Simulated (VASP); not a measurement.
# YPd3 (Pm-3m) in VASP: notebook, part 2 of 2

VASP 6.6.1.

### Step 3. Single point, r2SCAN

POSCAR

```
YPd3
1.0
    4.0948746066      0.0000000000      0.0000000000
    0.0000000000      4.0948746066      0.0000000000
    0.0000000000      0.0000000000      4.0948746066
Y Pd
1 3
Direct
    0.0000000000      0.0000000000      0.0000000000
    0.0000000000      0.5000000000      0.5000000000
    0.5000000000      0.0000000000      0.5000000000
    0.5000000000      0.5000000000      0.0000000000
```

INCAR.step1

```
SYSTEM = YPd3
PREC = Accurate ; ENCUT = 520
ISMEAR = 0 ; SIGMA = 0.1
LREAL = .False. ; LASPH = .True.
NELM = 100 ; NBANDS = 28
GGA = PE ; ALGO = Normal
EDIFF = 1E-4 ; LWAVE = .True.
LCHARG = .False.
```

INCAR.step2

```
SYSTEM = YPd3
PREC = Accurate ; ENCUT = 520
EDIFF = 1E-6 ; ISMEAR = 0
SIGMA = 0.1 ; LREAL = .False.
LASPH = .True. ; NELM = 100
ALGO = Normal ; ISIF = 2
LWAVE = .False. ; LCHARG = .False.
METAGGA = R2SCAN ; LMIXTAU = .True.
NBANDS = 28 ; ISTART = 1
```

KPOINTS

```
regular mesh
0
Gamma
  10 10 10
  0 0 0
```

Potentials or basis: VASP PAW PBE potentials, release 64 (Y_sv, Pd).

Launch:

```
$ cat potpaw_PBE.64/Y_sv/POTCAR potpaw_PBE.64/Pd/POTCAR > POTCAR
$ cp INCAR.step1 INCAR
$ mpirun -np 1 vasp_std > vasp.out
$ cp INCAR.step2 INCAR
$ mpirun -np 1 vasp_std > vasp.out
```

OUTCAR:

```text
SYSTEM = YPd3
   PREC = Accurate
   ENCUT = 520
   EDIFF = 1E-6
   ISMEAR = 0
   LREAL = .False.
   LASPH = .True.
   NELM = 100
   ISIF = 2
   METAGGA = R2SCAN
   ISTART = 1

 ion  position               nearest neighbor table
   1  0.000  0.000  0.000-   2 2.90   3 2.90   4 2.90   2 2.90   3 2.90   2 2.90   4 2.90   2 2.90
                             3 2.90   4 2.90   3 2.90   4 2.90
   2  0.000  0.500  0.500-   1 2.90   3 2.90   4 2.90   1 2.90   4 2.90   1 2.90   3 2.90   1 2.90
                             3 2.90   4 2.90   4 2.90   3 2.90
   3  0.500  0.000  0.500-   1 2.90   2 2.90   4 2.90   1 2.90   4 2.90   2 2.90   4 2.90   4 2.90
                             1 2.90   2 2.90   1 2.90   2 2.90
   4  0.500  0.500  0.000-   1 2.90   2 2.90   3 2.90   2 2.90   3 2.90   1 2.90   3 2.90   3 2.90
                             1 2.90   2 2.90   2 2.90   1 2.90

  LATTYP: Found a simple cubic cell.
 ALAT       =     4.0948746066

  Lattice vectors:

 A1 = (   4.0948746066,   0.0000000000,   0.0000000000)
 A2 = (   0.0000000000,   4.0948746066,   0.0000000000)
 A3 = (   0.0000000000,   0.0000000000,   4.0948746066)

Analysis of symmetry for initial positions (statically):
=====================================================================
 Subroutine PRICEL returns:
 Original cell was already a primitive cell.

 Routine SETGRP: Setting up the symmetry group for a
 simple cubic supercell.

 Subroutine GETGRP returns: Found 48 space group operations
 (whereof 48 operations were pure point group operations)
 out of a pool of 48 trial point group operations.

The static configuration has the point symmetry O_h .

Analysis of symmetry for dynamics (positions and initial velocities):
=====================================================================
 Subroutine PRICEL returns:
 Original cell was already a primitive cell.

 Routine SETGRP: Setting up the symmetry group for a
 simple cubic supercell.
[... 126 lines left out ...]
   IALGO  =     38    algorithm
   IMIX   =      4    mixing-type and parameters
     AMIX     =   0.40;   BMIX     =  1.00
     AMIX_MAG =   1.60;   BMIX_MAG =  1.00
  volume/ion in A,a.u.               =      17.17       115.84
  Fermi-wavevector in a.u.,A,eV,Ry     =   1.378570  2.605120 25.857266  1.900455
  Thomas-Fermi vector in A             =   2.503619
   LORBIT       =      0    0 simple, 1 ext, 2 COOP (PROOUT), +10 PAW based schemes
   METAGGA = R2SCAN    functional components
   LHFCALC =     F    Hartree Fock is set to
   AEXX    =    0.0000 exact exchange contribution
   IVDW    =     0    specifies the selected vdW correction
   LEPSILON=     F    determine dielectric tensor
   LRPA    =     F    only Hartree local field effects (RPA)
 non-spin polarized calculation
 Gauss-broadening in eV      SIGMA  =   0.10
  energy-cutoff  :      520.00
  volume of cell :       68.66
 maximum number of plane-waves:      1868
   NGX = 15   NGY = 15   NGZ = 15

 number of electron      41.0000022 magnetization

 Free energy of the ion-electron system (eV)
  ---------------------------------------------------
  ext. energy  EPLUGINS =         0.00000000
  ---------------------------------------------------
  free energy    TOTEN  =       -92.71430661 eV

  energy without entropy =      -92.70739826  energy(sigma->0) =      -92.71085244

 E-fermi :   7.6836     XC(G=0): -13.1423

 val. band max:        7.6644862396   @ k =   0.4000   0.4000   0.2000
 cond. band min:       7.6853867234   @ k =   0.5000   0.5000   0.2000
 fundamental gap:      0.0209004838
 Fermi energy:         7.6835880910

 k-point     1 :       0.0000    0.0000    0.0000
  band No.  band energies     occupation
      1     -35.6898      2.00000
      2     -15.0684      2.00000
      3     -15.0684      2.00000
      4     -15.0684      2.00000
      5       1.2875      2.00000
      6       2.7519      2.00000
[... 733 lines left out ...]
     27      15.3304      0.00000
     28      15.3978      0.00000

 [... further k-points ...]

------------------------ aborting loop because EDIFF is reached ----------------------------------------

  FORCE on cell =-STRESS in cart. coord.  units (eV):
  Direction    XX          YY          ZZ          XY          YZ          ZX
  --------------------------------------------------------------------------------------
  -------------------------------------------------------------------------------------
  Total        0.2178025      0.2178025      0.2178025      0.0000000      0.0000000      0.0000000
  in kB        5.0821986      5.0821986      5.0821986      0.0000000      0.0000000      0.0000000
  external PRESSURE =       5.0821986 kB  Pullay stress =       0.0000000 kB

 VOLUME and BASIS-vectors are now :
 -----------------------------------------------------------------------------
  energy-cutoff  :      520.00
  volume of cell :       68.66
      direct lattice vectors                 reciprocal lattice vectors
     4.094874607  0.000000000  0.000000000     0.244207722  0.000000000  0.000000000
     0.000000000  4.094874607  0.000000000     0.000000000  0.244207722  0.000000000
     0.000000000  0.000000000  4.094874607     0.000000000  0.000000000  0.244207722

 POSITION                                       TOTAL-FORCE (eV/Angst)
 -----------------------------------------------------------------------------------
      0.00000      0.00000      0.00000         0.000000      0.000000      0.000000
      0.00000      2.04744      2.04744         0.000000      0.000000      0.000000
      2.04744      0.00000      2.04744         0.000000      0.000000      0.000000
      2.04744      2.04744      0.00000         0.000000      0.000000      0.000000
 -----------------------------------------------------------------------------------
    total drift:                                0.000000      0.000000     -0.000000

  FREE ENERGIE OF THE ION-ELECTRON SYSTEM (eV)
  ---------------------------------------------------
  free  energy   TOTEN  =       -92.7143066115 eV

  energy  without entropy=      -92.7073982635  energy(sigma->0) =      -92.71085244
```

OUTCAR.step1:

```text
SYSTEM = YPd3
   PREC = Accurate
   ENCUT = 520
   ISMEAR = 0
   LREAL = .False.
   LASPH = .True.
   NELM = 100
[... 975 lines left out ...]
      0.00000      2.04744      2.04744         0.000000      0.000000      0.000000
      2.04744      0.00000      2.04744         0.000000      0.000000      0.000000
      2.04744      2.04744      0.00000         0.000000      0.000000      0.000000
 -----------------------------------------------------------------------------------
    total drift:                                0.000000      0.000000     -0.000000

  FREE ENERGIE OF THE ION-ELECTRON SYSTEM (eV)
  ---------------------------------------------------
  free  energy   TOTEN  =       -25.5226890754 eV

  energy  without entropy=      -25.5144684127  energy(sigma->0) =      -25.51857874
```

OSZICAR.step1:

```text
N       E                     dE             d eps       ncg     rms          rms(c)
DAV:   1     0.250994963735E+03    0.25099E+03   -0.20906E+04  3136   0.144E+03
DAV:   2    -0.162174836900E+02   -0.26721E+03   -0.25596E+03  3368   0.337E+02
DAV:   3    -0.261072143530E+02   -0.98897E+01   -0.97234E+01  4116   0.584E+01
DAV:   4    -0.263348351564E+02   -0.22762E+00   -0.22630E+00  4016   0.740E+00
DAV:   5    -0.263393326107E+02   -0.44975E-02   -0.44971E-02  3648   0.951E-01    0.381E+01
DAV:   6    -0.256858921653E+02    0.65344E+00   -0.19491E+00  3340   0.963E+00    0.203E+01
DAV:   7    -0.256276038828E+02    0.58288E-01   -0.11577E+00  3784   0.605E+00    0.118E+01
DAV:   8    -0.255335634950E+02    0.94040E-01   -0.51706E-01  3752   0.468E+00    0.221E+00
DAV:   9    -0.255229604584E+02    0.10603E-01   -0.65023E-02  3220   0.167E+00    0.112E+00
DAV:  10    -0.255226316862E+02    0.32877E-03   -0.37912E-03  3544   0.365E-01    0.159E-01
DAV:  11    -0.255226890754E+02   -0.57389E-04   -0.25411E-04  3024   0.104E-01
   1 F= -.25522689E+02 E0= -.25518579E+02  d E =-.822066E-02
```

Wall time 5.6 min (1 thread of Intel Xeon Platinum 8259CL at 2.50GHz (Skylake/Cascade Lake), shared host); peak memory 0.25 GiB.

What came out:

| Quantity | Value |
| --- | --- |
| Free energy | -92.7143 eV |
| Pressure | 0.5 GPa |
| Band gap on the k mesh | zero (an odd number of electrons rules out a gap without spin polarisation) |

Caveat: the PAW data sets were made with another functional, which shifts forces and pressure a little.

The gap in the log of VASP goes by the Fermi energy; the results here count the filled bands.